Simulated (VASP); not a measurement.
# TiGe2 (Fddd) in VASP: single point with PBEsol

Aim: the single point of TiGe2 with PBEsol.

Everything below comes from runs of VASP 6.6.1. Logs are shortened: lines on timing, memory, paths and dates and some standing lists are left out, and cuts for length are marked.

**1. The cell of the first run**

Symmetry: Fddd, No. 70, orthorhombic system. Conventional cell: a = 4.992 Å, b = 8.526 Å, c = 8.732 Å, α = 90.00°, β = 90.00°, γ = 90.00°. Ti (site symmetry 222) has 10 Ge at 2.61 to 2.88 Å and 4 Ti at 3.30 Å within 3.4 Å. Within 3.4 Å of Ge (site symmetry 2) lie 5 Ti at 2.61 to 2.88 Å and 9 Ge at 2.62 to 3.30 Å.

**2. Single point, PBEsol**

Input file INCAR:

```
  PREC = Accurate
  ENCUT = 500
  EDIFF = 1E-6
  ISMEAR = 0
  SIGMA = 0.1
  LREAL = False
  LASPH = True
  NELM = 120
  ALGO = Normal
  ISIF = 2
  LWAVE = False
  LCHARG = True
  GGA = PS
  LELF = True
  LVHAR = True
  NBANDS = 49
  GGA_COMPAT = False
```

Input file KPOINTS:

```
Automatic mesh
0
Gamma
  4 4 4
```

Input file POSCAR:

```
TiGe2
1.0
    0.0000000000      4.2628261585      4.3661366534
    2.4961098514      0.0000000000      4.3661366534
    2.4961098514      4.2628261585      0.0000000000
Ti Ge
2 4
Direct
    0.7500000000      0.7500000000      0.7500000000
    0.5000000000      0.5000000000      0.5000000000
    0.0816700827      0.4183299173      0.0816700827
    0.1683299173      0.8316700827      0.1683299173
    0.8316700827      0.1683299173      0.8316700827
    0.4183299173      0.0816700827      0.4183299173
```

Potentials or basis: VASP PAW PBE potentials, release 64 (Ti_sv, Ge_d).

Command:

```sh
> cat potpaw_PBE.64/Ti_sv/POTCAR potpaw_PBE.64/Ge_d/POTCAR > POTCAR
> mpirun -np 1 vasp_std > vasp.out
```

OUTCAR:

```text
PREC = Accurate
   ENCUT = 500
   EDIFF = 1E-6
   ISMEAR = 0
   LREAL = False
   LASPH = True
   NELM = 120
   ISIF = 2
   GGA = PS

 ion  position               nearest neighbor table
   1  0.750  0.750  0.750-   5 2.61   4 2.61   5 2.61   4 2.61   6 2.83   3 2.83   6 2.88   6 2.88
                             3 2.88   3 2.88
   2  0.500  0.500  0.500-   3 2.61   6 2.61   3 2.61   6 2.61   5 2.83   4 2.83   4 2.88   4 2.88
                             5 2.88   5 2.88
   3  0.082  0.418  0.082-   2 2.61   2 2.61   4 2.62   4 2.62   1 2.83   6 2.86   6 2.86   6 2.87
                             1 2.88   1 2.88
   4  0.168  0.832  0.168-   1 2.61   1 2.61   3 2.62   3 2.62   2 2.83   5 2.86   5 2.86   5 2.87
                             2 2.88   2 2.88
   5  0.832  0.168  0.832-   1 2.61   1 2.61   6 2.62   6 2.62   2 2.83   4 2.86   4 2.86   4 2.87
                             2 2.88   2 2.88
   6  0.418  0.082  0.418-   2 2.61   2 2.61   5 2.62   5 2.62   1 2.83   3 2.86   3 2.86   3 2.87
                             1 2.88   1 2.88

  LATTYP: Found a face centered orthorhombic cell.
 ALAT       =     4.9922197028
 B/A-ratio  =     1.7077878829
 C/A-ratio  =     1.7491764839

  Lattice vectors:

 A1 = (   0.0000000000,   4.2628261585,   4.3661366534)
 A2 = (   2.4961098514,   0.0000000000,   4.3661366534)
 A3 = (   2.4961098514,   4.2628261585,   0.0000000000)

Analysis of symmetry for initial positions (statically):
=====================================================================
 Subroutine PRICEL returns:
 Original cell was already a primitive cell.

 Routine SETGRP: Setting up the symmetry group for a
 face centered orthorhombic supercell.

 Subroutine GETGRP returns: Found  8 space group operations
 (whereof  4 operations were pure point group operations)
 out of a pool of  8 trial point group operations.

The static configuration has the point symmetry D_2 .
 The point group associated with its full space group is D_2h.

Analysis of symmetry for dynamics (positions and initial velocities):
=====================================================================
 Subroutine PRICEL returns:
 Original cell was already a primitive cell.

 Routine SETGRP: Setting up the symmetry group for a
 face centered orthorhombic supercell.

 Subroutine GETGRP returns: Found  8 space group operations
 (whereof  4 operations were pure point group operations)
 out of a pool of  8 trial point group operations.

The dynamic configuration has the point symmetry D_2 .
 The point group associated with its full space group is D_2h.

 Subroutine INISYM returns: Found  8 space group operations
 (whereof  4 operations are pure point group operations),
 and found     1 'primitive' translations

----------------------------------------------------------------------------------------

                                     Primitive cell

  volume of cell :      92.9156

  direct lattice vectors                    reciprocal lattice vectors
     0.000000000  4.262826159  4.366136653    -0.200311697  0.117293078  0.114517717
     2.496109851  0.000000000  4.366136653     0.200311697 -0.117293078  0.114517717
     2.496109851  4.262826159  0.000000000     0.200311697  0.117293078 -0.114517717

  length of vectors
     6.102035409  5.029285602  4.939863485     0.258837303  0.258837303  0.258837303

  position of ions in fractional coordinates (direct lattice)
     0.750000000  0.750000000  0.750000000
     0.500000000  0.500000000  0.500000000
     0.081670083  0.418329917  0.081670083
     0.168329917  0.831670083  0.168329917
     0.831670083  0.168329917  0.831670083
     0.418329917  0.081670083  0.418329917

  ion indices of the primitive-cell ions
   primitive index   ion index
                 1           1
                 2           2
                 3           3
                 4           4
                 5           5
                 6           6

----------------------------------------------------------------------------------------

 KPOINTS: Automatic mesh

Automatic generation of k-mesh.
 Grid dimensions read from file:
 generate k-points for:    4    4    4

 Generating k-lattice:

  Cartesian coordinates                     Fractional coordinates (reciprocal lattice)
    -0.050077924  0.029323269  0.028629429     0.250000000  0.000000000  0.000000000
     0.050077924 -0.029323269  0.028629429     0.000000000  0.250000000  0.000000000
     0.050077924  0.029323269 -0.028629429     0.000000000  0.000000000  0.250000000

  Length of vectors
     0.064709326  0.064709326  0.064709326

  Shift w.r.t. Gamma in fractional coordinates (k-lattice)
     0.000000000  0.000000000  0.000000000

 Subroutine IBZKPT returns following result:
 ===========================================

 Found     18 irreducible k-points:

 Following reciprocal coordinates:
            Coordinates               Weight
  0.000000  0.000000  0.000000      1.000000
  0.250000  0.000000  0.000000      8.000000
  0.500000  0.000000  0.000000      4.000000
  0.250000  0.250000  0.000000      2.000000
  0.500000  0.250000  0.000000      8.000000
 -0.250000  0.250000  0.000000      4.000000
[... 10 lines left out ...]
 -0.250000  0.250000  0.500000      2.000000
  0.000000  0.500000  0.500000      1.000000
   k-points           NKPTS =     18   k-points in BZ     NKDIM =     18   number of bands    NBANDS=     49
   number of dos      NEDOS =    301   number of ions     NIONS =      6
   total plane-waves  NPLWV =  69120
   dimension x,y,z NGX =    48 NGY =   40 NGZ =   36
   dimension x,y,z NGXF=    96 NGYF=   80 NGZF=   72
   ions per type =               2   4
   NGX,Y,Z   is equivalent  to a cutoff of  13.08, 13.22, 12.12 a.u.
   NGXF,Y,Z  is equivalent  to a cutoff of  26.15, 26.44, 24.23 a.u.
 SYSTEM =  unknown system
   PREC   = accura    normal or accurate (medium, high low for compatibility)
   ISTART =      0    job   : 0-new  1-cont  2-samecut
   ICHARG =      2    charge: 1-file 2-atom 10-const
   ISPIN  =      1    spin polarized calculation?
   LNONCOLLINEAR =      F non collinear calculations
   LSORBIT =      F    spin-orbit coupling
   LASPH  =      T    aspherical Exc in radial PAW
   ENCUT  =  500.0 eV  36.75 Ry    6.06 a.u.  11.13  9.17  9.01*2*pi/ulx,y,z
   NELM   =    120;   NELMIN=  2; NELMDL= -5     # of ELM steps
   EDIFF  = 0.1E-05   stopping-criterion for ELM
   LREAL  =      F    real-space projection
   EDIFFG = 0.1E-04   stopping-criterion for IOM
   NSW    =      0    number of steps for IOM
   IBRION =     -1    ionic relax: 0-MD 1-quasi-New 2-CG
   NFREE  =      0    steps in history (QN), initial steepest desc. (CG)
   ISIF   =      2    stress and relaxation
   ISYM   =      2    0-nonsym 1-usesym 2-fastsym
   POTIM  = 0.5000    time-step for ionic-motion
   TEBEG  =    0.0;   TEEND  =   0.0 temperature during run
   PSTRESS=    0.0 pullay stress
   NELECT =      80.0000    total number of electrons
   NUPDOWN=      -1.0000    fix difference up-down
   EMIN   =  10.00;   EMAX   =-10.00  energy-range for DOS
   EFERMI =   0.00;   METHOD = LEGACY
   ISMEAR =     0;   SIGMA  =   0.10  broadening in eV -4-tet -1-fermi 0-gaus
   EFERMI_NEDOS =   21; number of points for ismear=-14 and -15
   IALGO  =     38    algorithm
   IMIX   =      4    mixing-type and parameters
     AMIX     =   0.40;   BMIX     =  1.00
     AMIX_MAG =   1.60;   BMIX_MAG =  1.00
  volume/ion in A,a.u.               =      15.49       104.50
  Fermi-wavevector in a.u.,A,eV,Ry     =   1.557430  2.943116 33.002143  2.425589
  Thomas-Fermi vector in A             =   2.661082
   LORBIT       =      0    0 simple, 1 ext, 2 COOP (PROOUT), +10 PAW based schemes
   GGA     = PS    functional components
   LHFCALC =     F    Hartree Fock is set to
   AEXX    =    0.0000 exact exchange contribution
   IVDW    =     0    specifies the selected vdW correction
   LEPSILON=     F    determine dielectric tensor
   LRPA    =     F    only Hartree local field effects (RPA)
 non-spin polarized calculation
 Gauss-broadening in eV      SIGMA  =   0.10
  energy-cutoff  :      500.00
  volume of cell :       92.92
 maximum number of plane-waves:      2376
 NGX is ok and might be reduce to    48
   NGX = 23   NGY = 19   NGZ = 17

 number of electron      80.0000010 magnetization

 Free energy of the ion-electron system (eV)
  ---------------------------------------------------
  ext. energy  EPLUGINS =         0.00000000
  ---------------------------------------------------
  free energy    TOTEN  =       -39.62120896 eV

  energy without entropy =      -39.61523707  energy(sigma->0) =      -39.61822302

 E-fermi :   8.9076     XC(G=0): -12.3721

 val. band max:        8.7953543138   @ k =   0.5000   0.0000   0.0000
 cond. band min:       8.9313084114   @ k =  -0.2500   0.0000   0.2500
 fundamental gap:      0.1359540975
 Fermi energy:         8.9075857282

 k-point     1 :       0.0000    0.0000    0.0000
  band No.  band energies     occupation
      1     -47.5694      2.00000
      2     -47.5503      2.00000
      3     -24.0225      2.00000
      4     -23.9935      2.00000
      5     -23.9820      2.00000
      6     -23.9690      2.00000
[... 41 lines left out ...]
     48      12.2279      0.00000
     49      12.2483      0.00000

 k-point     2 :       0.2500    0.0000    0.0000
  band No.  band energies     occupation
      1     -47.5674      2.00000
      2     -47.5523      2.00000
      3     -24.0220      2.00000
      4     -23.9965      2.00000
      5     -23.9866      2.00000
      6     -23.9633      2.00000
[... 41 lines left out ...]
     48      12.3531      0.00000
     49      12.9978      0.00000

 k-point     3 :       0.5000    0.0000    0.0000
  band No.  band energies     occupation
      1     -47.5645      2.00000
      2     -47.5550      2.00000
      3     -24.0211      2.00000
      4     -24.0022      2.00000
      5     -23.9917      2.00000
      6     -23.9505      2.00000
[... 41 lines left out ...]
     48      12.7160      0.00000
     49      12.8378      0.00000

 k-point     4 :       0.2500    0.2500    0.0000
  band No.  band energies     occupation
      1     -47.5666      2.00000
      2     -47.5530      2.00000
      3     -24.0125      2.00000
      4     -23.9983      2.00000
      5     -23.9891      2.00000
      6     -23.9542      2.00000
[... 665 lines left out ...]
     48      11.8079      0.00000
     49      13.0171      0.00000

 k-point    17 :      -0.2500    0.2500    0.5000
  band No.  band energies     occupation
      1     -47.5598      2.00000
      2     -47.5598      2.00000
      3     -24.0195      2.00000
      4     -24.0195      2.00000
      5     -23.9709      2.00000
      6     -23.9709      2.00000
[... 41 lines left out ...]
     48      12.1366      0.00000
     49      13.2617      0.00000

 k-point    18 :       0.0000    0.5000    0.5000
  band No.  band energies     occupation
      1     -47.5597      2.00000
      2     -47.5597      2.00000
      3     -24.0288      2.00000
      4     -24.0288      2.00000
      5     -23.9779      2.00000
      6     -23.9779      2.00000
[... 41 lines left out ...]
     48      12.3701      0.00000
     49      13.7693      0.00000

------------------------ aborting loop because EDIFF is reached ----------------------------------------

  FORCE on cell =-STRESS in cart. coord.  units (eV):
  Direction    XX          YY          ZZ          XY          YZ          ZX
  --------------------------------------------------------------------------------------
  -------------------------------------------------------------------------------------
  Total       -0.1909417      0.4773791     -0.4879768      0.0000000      0.0000000      0.0000000
  in kB       -3.2924776      8.2316202     -8.4143599      0.0000000      0.0000000      0.0000000
  external PRESSURE =      -1.1584058 kB  Pullay stress =       0.0000000 kB

 VOLUME and BASIS-vectors are now :
 -----------------------------------------------------------------------------
  energy-cutoff  :      500.00
  volume of cell :       92.92
      direct lattice vectors                 reciprocal lattice vectors
     0.000000000  4.262826159  4.366136653    -0.200311697  0.117293078  0.114517717
     2.496109851  0.000000000  4.366136653     0.200311697 -0.117293078  0.114517717
     2.496109851  4.262826159  0.000000000     0.200311697  0.117293078 -0.114517717

 POSITION                                       TOTAL-FORCE (eV/Angst)
 -----------------------------------------------------------------------------------
      3.74416      6.39424      6.54920        -0.000000      0.000000      0.000000
      2.49611      4.26283      4.36614         0.000000      0.000000     -0.000000
      1.24805      0.69629      2.18307        -0.000000     -0.047976      0.000000
      2.49611      1.43512      4.36614        -0.000000      0.047976      0.000000
      2.49611      7.09053      4.36614        -0.000000     -0.047976      0.000000
      1.24805      3.56654      2.18307        -0.000000      0.047976      0.000000
 -----------------------------------------------------------------------------------
    total drift:                               -0.000000     -0.000000     -0.000000

  FREE ENERGIE OF THE ION-ELECTRON SYSTEM (eV)
  ---------------------------------------------------
  free  energy   TOTEN  =       -39.6212089582 eV

  energy  without entropy=      -39.6152370742  energy(sigma->0) =      -39.61822302
```

It took 1.7 min on 1 thread of Intel Xeon 8481C, shared host; peak memory 0.27 GiB.

What came out:

```yaml
Free_energy: -39.6212 eV
Pressure: -0.1 GPa
Largest_force: 0.048 eV/Å
Band_gap_on_the_k_mesh: zero (bands 40 and 41 overlap by 1.58 eV)
```

Forces in eV/Å, atoms in the order of the input:
```
Ti   0.000  0.000  0.000
Ti   0.000  0.000  0.000
Ge   0.000 -0.048  0.000
Ge   0.000  0.048  0.000
Ge   0.000 -0.048  0.000
Ge   0.000  0.048  0.000
```

Caveat: the k points lie up to 0.41 Å⁻¹ apart, too coarse for converged energies and pressures of a metal; the PAW data sets were made with another functional, which shifts forces and pressure a little.

The gap in the log of VASP goes by the Fermi energy; the results here count the filled bands.